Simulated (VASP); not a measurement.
# Li2Si (R-3m) in VASP: settings compared, part 2 of 2

VASP 6.6.1. Earlier steps stand in the parts before.

### 3 Single point, PBEsol

File INCAR:

```
SYSTEM = Li2Si
PREC = Accurate
ENCUT = 520
EDIFF = 1E-6
ISMEAR = 0
SIGMA = 0.2
LREAL = .FALSE.
LASPH = .TRUE.
NELM = 80
ALGO = Normal
ISIF = 2
LWAVE = .FALSE.
LCHARG = .FALSE.
GGA = PS
NBANDS = 19
```

File KPOINTS:

```
regular mesh
0
G
  5 5 5
  0 0 0
```

File POSCAR:

```
Li2Si
1.0
    2.1709690000      1.2534100000      6.1324290000
   -2.1709690000      1.2534100000      6.1324290000
    0.0000000000     -2.5068200000      6.1324290000
Li Si
4 2
Direct
    0.3590010000      0.3590010000      0.3590010000
    0.6409990000      0.6409990000      0.6409990000
    0.7949520000      0.7949520000      0.7949520000
    0.2050480000      0.2050480000      0.2050480000
    0.0614670000      0.0614670000      0.0614670000
    0.9385330000      0.9385330000      0.9385330000
```

Potentials or basis: VASP PAW PBE potentials, release 64 (Li_sv, Si).

Launch:

```sh
$ cat potpaw_PBE.64/Li_sv/POTCAR potpaw_PBE.64/Si/POTCAR > POTCAR
$ mpirun -np 1 vasp_std > vasp.out
```

OUTCAR:

```text
SYSTEM = Li2Si
   PREC = Accurate
   ENCUT = 520
   EDIFF = 1E-6
   ISMEAR = 0
   LREAL = .FALSE.
   LASPH = .TRUE.
   NELM = 80
   ISIF = 2
   GGA = PS

 ion  position               nearest neighbor table
   1  0.359  0.359  0.359-   5 2.59   5 2.59   5 2.59
   2  0.641  0.641  0.641-   6 2.59   6 2.59   6 2.59
   3  0.795  0.795  0.795-   6 2.64   5 2.79   5 2.79   5 2.79
   4  0.205  0.205  0.205-   5 2.64   6 2.79   6 2.79   6 2.79
   5  0.061  0.061  0.061-   6 2.26   1 2.59   1 2.59   1 2.59   4 2.64   3 2.79   3 2.79   3 2.79

   6  0.939  0.939  0.939-   5 2.26   2 2.59   2 2.59   2 2.59   3 2.64   4 2.79   4 2.79   4 2.79

  LATTYP: Found a trigonal (rhomboedric) cell.
 ALAT       =     6.6250153560
 COS(alpha) =     0.7852349117

  Lattice vectors:

 A1 = (   2.1709690000,   1.2534100000,   6.1324290000)
 A2 = (  -2.1709690000,   1.2534100000,   6.1324290000)
 A3 = (   0.0000000000,  -2.5068200000,   6.1324290000)

Analysis of symmetry for initial positions (statically):
[... 179 lines left out ...]
 val. band max:        3.0775351559   @ k =   0.2000   0.2000   0.0000
 cond. band min:       3.2571577503   @ k =   0.4000   0.4000   0.2000
 fundamental gap:      0.1796225944
 Fermi energy:         3.1524156729

 k-point     1 :       0.0000    0.0000    0.0000
  band No.  band energies     occupation
      1     -42.4548      2.00000
      2     -42.4351      2.00000
      3     -42.1944      2.00000
      4     -42.1528      2.00000
      5      -6.2410      2.00000
      6      -2.8291      2.00000
[... 395 lines left out ...]
      6      -3.2336      2.00000
[... 11 lines left out ...]
     18       8.0036      0.00000
     19       9.5819      0.00000

------------------------ aborting loop because EDIFF is reached ----------------------------------------

  FORCE on cell =-STRESS in cart. coord.  units (eV):
  Direction    XX          YY          ZZ          XY          YZ          ZX
  --------------------------------------------------------------------------------------
  -------------------------------------------------------------------------------------
  Total       -0.2637699     -0.2637700     -0.3777668      0.0000000      0.0000000      0.0000000
  in kB       -4.2209012     -4.2209043     -6.0451041      0.0000000      0.0000000      0.0000000
  external PRESSURE =      -4.8289698 kB  Pullay stress =       0.0000000 kB

 VOLUME and BASIS-vectors are now :
 -----------------------------------------------------------------------------
  energy-cutoff  :      520.00
  volume of cell :      100.12
      direct lattice vectors                 reciprocal lattice vectors
     2.170969000  1.253410000  6.132429000     0.230311902  0.132970590  0.054355841
    -2.170969000  1.253410000  6.132429000    -0.230311902  0.132970590  0.054355841
     0.000000000 -2.506820000  6.132429000     0.000000000 -0.265941179  0.054355841

 POSITION                                       TOTAL-FORCE (eV/Angst)
 -----------------------------------------------------------------------------------
      0.00000      0.00000      6.60464         0.000000      0.000000     -0.080619
      0.00000      0.00000     11.79264         0.000000      0.000000      0.080619
      0.00000      0.00000     14.62496         0.000000      0.000000     -0.023824
      0.00000      0.00000      3.77233         0.000000      0.000000      0.023824
      0.00000      0.00000      1.13083         0.000000     -0.000000      0.155651
      0.00000      0.00000     17.26646         0.000000      0.000000     -0.155651
 -----------------------------------------------------------------------------------
    total drift:                                0.000000     -0.000000      0.000000

  FREE ENERGIE OF THE ION-ELECTRON SYSTEM (eV)
  ---------------------------------------------------
  free  energy   TOTEN  =       -20.6729828149 eV

  energy  without entropy=      -20.6460437791  energy(sigma->0) =      -20.65951330
```

stdout:

```text
POSCAR found type information on POSCAR LiSi
 POSCAR found :  2 types and       6 ions
 scaLAPACK will be used
 -----------------------------------------------------------------------------
|                                                                             |
|                                                                             |
|     You enforced a specific xc type in the INCAR file but a different       |
|     I HOPE YOU KNOW WHAT YOU ARE DOING!                                     |
|                                                                             |
 -----------------------------------------------------------------------------

 LDA part: xc-table for (Slater+PW92), standard interpolation
 POSCAR, INCAR and KPOINTS ok, starting setup
 FFT: planning ... GRIDC
 FFT: planning ... GRID_SOFT
 FFT: planning ... GRID
 WAVECAR not read
 entering main loop
```

It took 47 s on 1 thread of AMD EPYC 9R14 (Zen 4), shared host; peak memory 0.28 GiB.

Results:

```
Free energy            : -20.6730 eV
Largest force          : 0.156 eV/Å
Band gap on the k mesh : none (metal or under the smearing width)
```

Forces on the atoms (eV/Å):
```
Li   0.000  0.000 -0.081
Li   0.000  0.000  0.081
Li   0.000  0.000 -0.024
Li   0.000  0.000  0.024
Si   0.000  0.000  0.156
Si   0.000  0.000 -0.156
```

Levels at points of the mesh, in eV from the Fermi level:
```tsv
k point	band 7	band 8	band 9	band 10	band 11	band 12	band 13	band 14
(0.00, 0.00, 0.00)	-3.44	-0.75	-0.75	1.48	1.48	2.33	2.63	2.63
```

Caveat: the cutoff is under 1.25 times the usual one of these potentials, so pressure, stress and relaxed cells hold a basis-set (Pulay) error; the PAW data sets were made with another functional, which shifts forces and pressure a little.

### 4 Single point, LDA

File INCAR:

```
ALGO = Normal
EDIFF = 1E-6
ENCUT = 520
ISIF = 2
ISMEAR = 0
LASPH = T
LCHARG = T
LELF = T
LREAL = F
LVHAR = T
LWAVE = F
NBANDS = 19
NELM = 80
PREC = Accurate
SIGMA = 0.2
```

File KPOINTS:

```
k-points
0
Gamma
  5 5 5
```

POSCAR is that of step 3.

Potentials or basis: VASP PAW LDA potentials, release 64 (Li_sv, Si).

Launch:

```sh
$ cat potpaw_LDA.64/Li_sv/POTCAR potpaw_LDA.64/Si/POTCAR > POTCAR
$ mpirun -np 1 vasp_std > vasp.out
```

Wall time 50 s (1 thread of AMD EPYC 9R14 (Zen 4), shared host); peak memory 0.22 GiB.

The run converged. Its results:

- Free energy: -21.5972 eV
- Largest force: 0.086 eV/Å
- Band gap on the k mesh: none (metal or under the smearing width)

Forces in eV/Å, atoms in the order of the input:
```
Li   0.000  0.000 -0.086
Li   0.000  0.000  0.086
Li   0.000  0.000 -0.028
Li   0.000  0.000  0.028
Si   0.000  0.000  0.061
Si   0.000  0.000 -0.061
```

Levels at points of the mesh, in eV from the Fermi level:
| k point | band 7 | band 8 | band 9 | band 10 | band 11 | band 12 | band 13 | band 14 |
| --- | --- | --- | --- | --- | --- | --- | --- | --- |
| (0.00, 0.00, 0.00) | -3.41 | -0.74 | -0.74 | 1.46 | 1.46 | 2.32 | 2.60 | 2.60 |

Caveat: the cutoff is under 1.25 times the usual one of these potentials, so pressure, stress and relaxed cells hold a basis-set (Pulay) error.

### 5 Summary

```csv
level,potentials or basis,gap on the mesh (eV),largest force (eV/Å)
BLYP,"VASP PAW PBE potentials, release 64 (Li_sv, Si)",none,0.32
PBEsol,"VASP PAW PBE potentials, release 64 (Li_sv, Si)",none,0.16
LDA,"VASP PAW LDA potentials, release 64 (Li_sv, Si)",none,0.09
```

Alike in all rows: task single point; no spin polarisation; cell as given; k mesh 5 × 5 × 5; cutoff (eV) 520; smearing gaussian 0.2 eV.

Caveats: the cutoff is under 1.25 times the usual one of these potentials, so pressure, stress and relaxed cells hold a basis-set (Pulay) error; the PAW data sets were made with another functional, which shifts forces and pressure a little (some runs).

Absolute energies hang on the potentials; compare differences alone.
